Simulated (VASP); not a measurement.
# YSe (Fm-3m) in VASP: single point with LDA

Aim: the single point of YSe with LDA.

All numbers are computed with VASP 6.6.1; they aren't measurements. Logs are shortened: lines on timing, memory, paths and dates and some standing lists are left out, and cuts for length are marked.

## 1. The cell of the first run

It takes space group Fm-3m (No. 225, cubic). Conventional cell: a = 5.703 Å, b = 5.703 Å, c = 5.703 Å, α = 90.00°, β = 90.00°, γ = 90.00°. Within 3.8 Å of Y (site symmetry m-3m) lie 6 Se at 2.85 Å. Within 3.8 Å of Se (site symmetry m-3m) lie 6 Y at 2.85 Å.

## 2. Single point, LDA

Contents of INCAR:

```
  PREC = Accurate
  ENCUT = 500
  EDIFF = 1E-6
  ISMEAR = -1
  SIGMA = 0.03
  LREAL = F
  LASPH = T
  NELM = 120
  ALGO = Normal
  ISIF = 2
  LWAVE = F
  LCHARG = F
  NBANDS = 16
  GGA_COMPAT = F
```

Contents of KPOINTS:

```
regular mesh
0
Gamma
  7 7 7
```

Contents of POSCAR:

```
YSe
1.0
    0.0000000000      2.8515000000      2.8515000000
    2.8515000000      0.0000000000      2.8515000000
    2.8515000000      2.8515000000      0.0000000000
Y Se
1 1
Direct
    0.5000000000      0.5000000000      0.5000000000
    0.0000000000      0.0000000000      0.0000000000
```

Potentials or basis: VASP PAW LDA potentials, release 64 (Y_sv, Se).

Run with:

```sh
$ cat potpaw_LDA.64/Y_sv/POTCAR potpaw_LDA.64/Se/POTCAR > POTCAR
$ mpirun -np 1 vasp_std > vasp.out
```

OUTCAR:

```text
PREC = Accurate
   ENCUT = 500
   EDIFF = 1E-6
   ISMEAR = -1
   LREAL = F
   LASPH = T
   NELM = 120
   ISIF = 2

 ion  position               nearest neighbor table
   1  0.500  0.500  0.500-   2 2.85   2 2.85   2 2.85   2 2.85   2 2.85   2 2.85
   2  0.000  0.000  0.000-   1 2.85   1 2.85   1 2.85   1 2.85   1 2.85   1 2.85

  LATTYP: Found a face centered cubic cell.
 ALAT       =     5.7030000000

  Lattice vectors:

 A1 = (   0.0000000000,   2.8515000000,   2.8515000000)
 A2 = (   2.8515000000,   0.0000000000,   2.8515000000)
 A3 = (   2.8515000000,   2.8515000000,   0.0000000000)

Analysis of symmetry for initial positions (statically):
=====================================================================
 Subroutine PRICEL returns:
 Original cell was already a primitive cell.

 Routine SETGRP: Setting up the symmetry group for a
 face centered cubic supercell.

 Subroutine GETGRP returns: Found 48 space group operations
 (whereof 48 operations were pure point group operations)
 out of a pool of 48 trial point group operations.

The static configuration has the point symmetry O_h .

Analysis of symmetry for dynamics (positions and initial velocities):
=====================================================================
 Subroutine PRICEL returns:
 Original cell was already a primitive cell.

 Routine SETGRP: Setting up the symmetry group for a
 face centered cubic supercell.

 Subroutine GETGRP returns: Found 48 space group operations
 (whereof 48 operations were pure point group operations)
 out of a pool of 48 trial point group operations.

The dynamic configuration has the point symmetry O_h .

 Subroutine INISYM returns: Found 48 space group operations
 (whereof 48 operations are pure point group operations),
 and found     1 'primitive' translations

----------------------------------------------------------------------------------------

                                     Primitive cell

  volume of cell :      46.3714

  direct lattice vectors                    reciprocal lattice vectors
     0.000000000  2.851500000  2.851500000    -0.175346309  0.175346309  0.175346309
     2.851500000  0.000000000  2.851500000     0.175346309 -0.175346309  0.175346309
     2.851500000  2.851500000  0.000000000     0.175346309  0.175346309 -0.175346309

  length of vectors
[... 74 lines left out ...]
   LASPH  =      T    aspherical Exc in radial PAW
   ENCUT  =  500.0 eV  36.75 Ry    6.06 a.u.   7.35  7.35  7.35*2*pi/ulx,y,z
   NELM   =    120;   NELMIN=  2; NELMDL= -5     # of ELM steps
   EDIFF  = 0.1E-05   stopping-criterion for ELM
   LREAL  =      F    real-space projection
   EDIFFG = 0.1E-04   stopping-criterion for IOM
   NSW    =      0    number of steps for IOM
   IBRION =     -1    ionic relax: 0-MD 1-quasi-New 2-CG
   NFREE  =      0    steps in history (QN), initial steepest desc. (CG)
   ISIF   =      2    stress and relaxation
   ISYM   =      2    0-nonsym 1-usesym 2-fastsym
   POTIM  = 0.5000    time-step for ionic-motion
   TEBEG  =    0.0;   TEEND  =   0.0 temperature during run
   PSTRESS=    0.0 pullay stress
   NELECT =      17.0000    total number of electrons
   NUPDOWN=      -1.0000    fix difference up-down
   EMIN   =  10.00;   EMAX   =-10.00  energy-range for DOS
   EFERMI =   0.00;   METHOD = LEGACY
   ISMEAR =    -1;   SIGMA  =   0.03  broadening in eV -4-tet -1-fermi 0-gaus
   EFERMI_NEDOS =   21; number of points for ismear=-14 and -15
   IALGO  =     38    algorithm
   IMIX   =      4    mixing-type and parameters
     AMIX     =   0.40;   BMIX     =  1.00
     AMIX_MAG =   1.60;   BMIX_MAG =  1.00
  volume/ion in A,a.u.               =      23.19       156.46
  Fermi-wavevector in a.u.,A,eV,Ry     =   1.171677  2.214148 18.678433  1.372826
  Thomas-Fermi vector in A             =   2.308117
   LORBIT       =      0    0 simple, 1 ext, 2 COOP (PROOUT), +10 PAW based schemes
   GGA     = CA    functional components
   LHFCALC =     F    Hartree Fock is set to
   AEXX    =    0.0000 exact exchange contribution
   IVDW    =     0    specifies the selected vdW correction
   LEPSILON=     F    determine dielectric tensor
   LRPA    =     F    only Hartree local field effects (RPA)
 non-spin polarized calculation
  energy-cutoff  :      500.00
  volume of cell :       46.37
 maximum number of plane-waves:      1243
 NGX is ok and might be reduce to    30
   NGX = 15   NGY = 15   NGZ = 15

 number of electron      17.0000000 magnetization

 Free energy of the ion-electron system (eV)
  ---------------------------------------------------
  ext. energy  EPLUGINS =         0.00000000
  ---------------------------------------------------
  free energy    TOTEN  =       -14.92092058 eV

  energy without entropy =      -14.91694817  energy(sigma->0) =      -14.91893437

 E-fermi :   6.1511     XC(G=0): -10.5226

 val. band max:        5.9903847264   @ k =   0.1429   0.0000   0.0000
 cond. band min:       6.1653115628   @ k =   0.1429   0.0000   0.0000
 fundamental gap:      0.1749268365
 Fermi energy:         6.1510509057

 k-point     1 :       0.0000    0.0000    0.0000
  band No.  band energies     occupation
      1     -37.2899      2.00000
      2     -17.3838      2.00000
      3     -17.3838      2.00000
      4     -17.3838      2.00000
      5      -9.1445      2.00000
      6       3.0868      2.00000
[... 357 lines left out ...]
      3     -17.5481      2.00000
      4     -17.4643      2.00000
      5      -8.2937      2.00000
      6       0.5772      2.00000
[... 8 lines left out ...]
     15      13.4190      0.00000
     16      13.6247      0.00000

------------------------ aborting loop because EDIFF is reached ----------------------------------------

  FORCE on cell =-STRESS in cart. coord.  units (eV):
  Direction    XX          YY          ZZ          XY          YZ          ZX
  --------------------------------------------------------------------------------------
  -------------------------------------------------------------------------------------
  Total       -0.7516548     -0.7516548     -0.7516548      0.0000000      0.0000000      0.0000000
  in kB      -25.9704136    -25.9704136    -25.9704136      0.0000000      0.0000000      0.0000000
  external PRESSURE =     -25.9704136 kB  Pullay stress =       0.0000000 kB

 VOLUME and BASIS-vectors are now :
 -----------------------------------------------------------------------------
  energy-cutoff  :      500.00
  volume of cell :       46.37
      direct lattice vectors                 reciprocal lattice vectors
     0.000000000  2.851500000  2.851500000    -0.175346309  0.175346309  0.175346309
     2.851500000  0.000000000  2.851500000     0.175346309 -0.175346309  0.175346309
     2.851500000  2.851500000  0.000000000     0.175346309  0.175346309 -0.175346309

 POSITION                                       TOTAL-FORCE (eV/Angst)
 -----------------------------------------------------------------------------------
      2.85150      2.85150      2.85150        -0.000000     -0.000000     -0.000000
      0.00000      0.00000      0.00000         0.000000      0.000000      0.000000
 -----------------------------------------------------------------------------------
    total drift:                                0.000000     -0.000000      0.000000

  FREE ENERGIE OF THE ION-ELECTRON SYSTEM (eV)
  ---------------------------------------------------
  free  energy   TOTEN  =       -14.9209205838 eV

  energy  without entropy=      -14.9169481661  energy(sigma->0) =      -14.91893437
```

Run time: 28 s. Hardware: 1 thread of Intel Xeon (Emerald Rapids), shared host; peak memory 0.17 GiB.

What came out:

```
Free energy            : -14.9209 eV
Pressure               : -2.6 GPa
Band gap on the k mesh : zero (an odd number of electrons rules out a gap without spin polarisation)
```

Caveat: an odd number of electrons without spin polarisation forces a metal; a magnetic or distorted state may lie lower.

The gap in the log of VASP goes by the Fermi energy; the results here count the filled bands.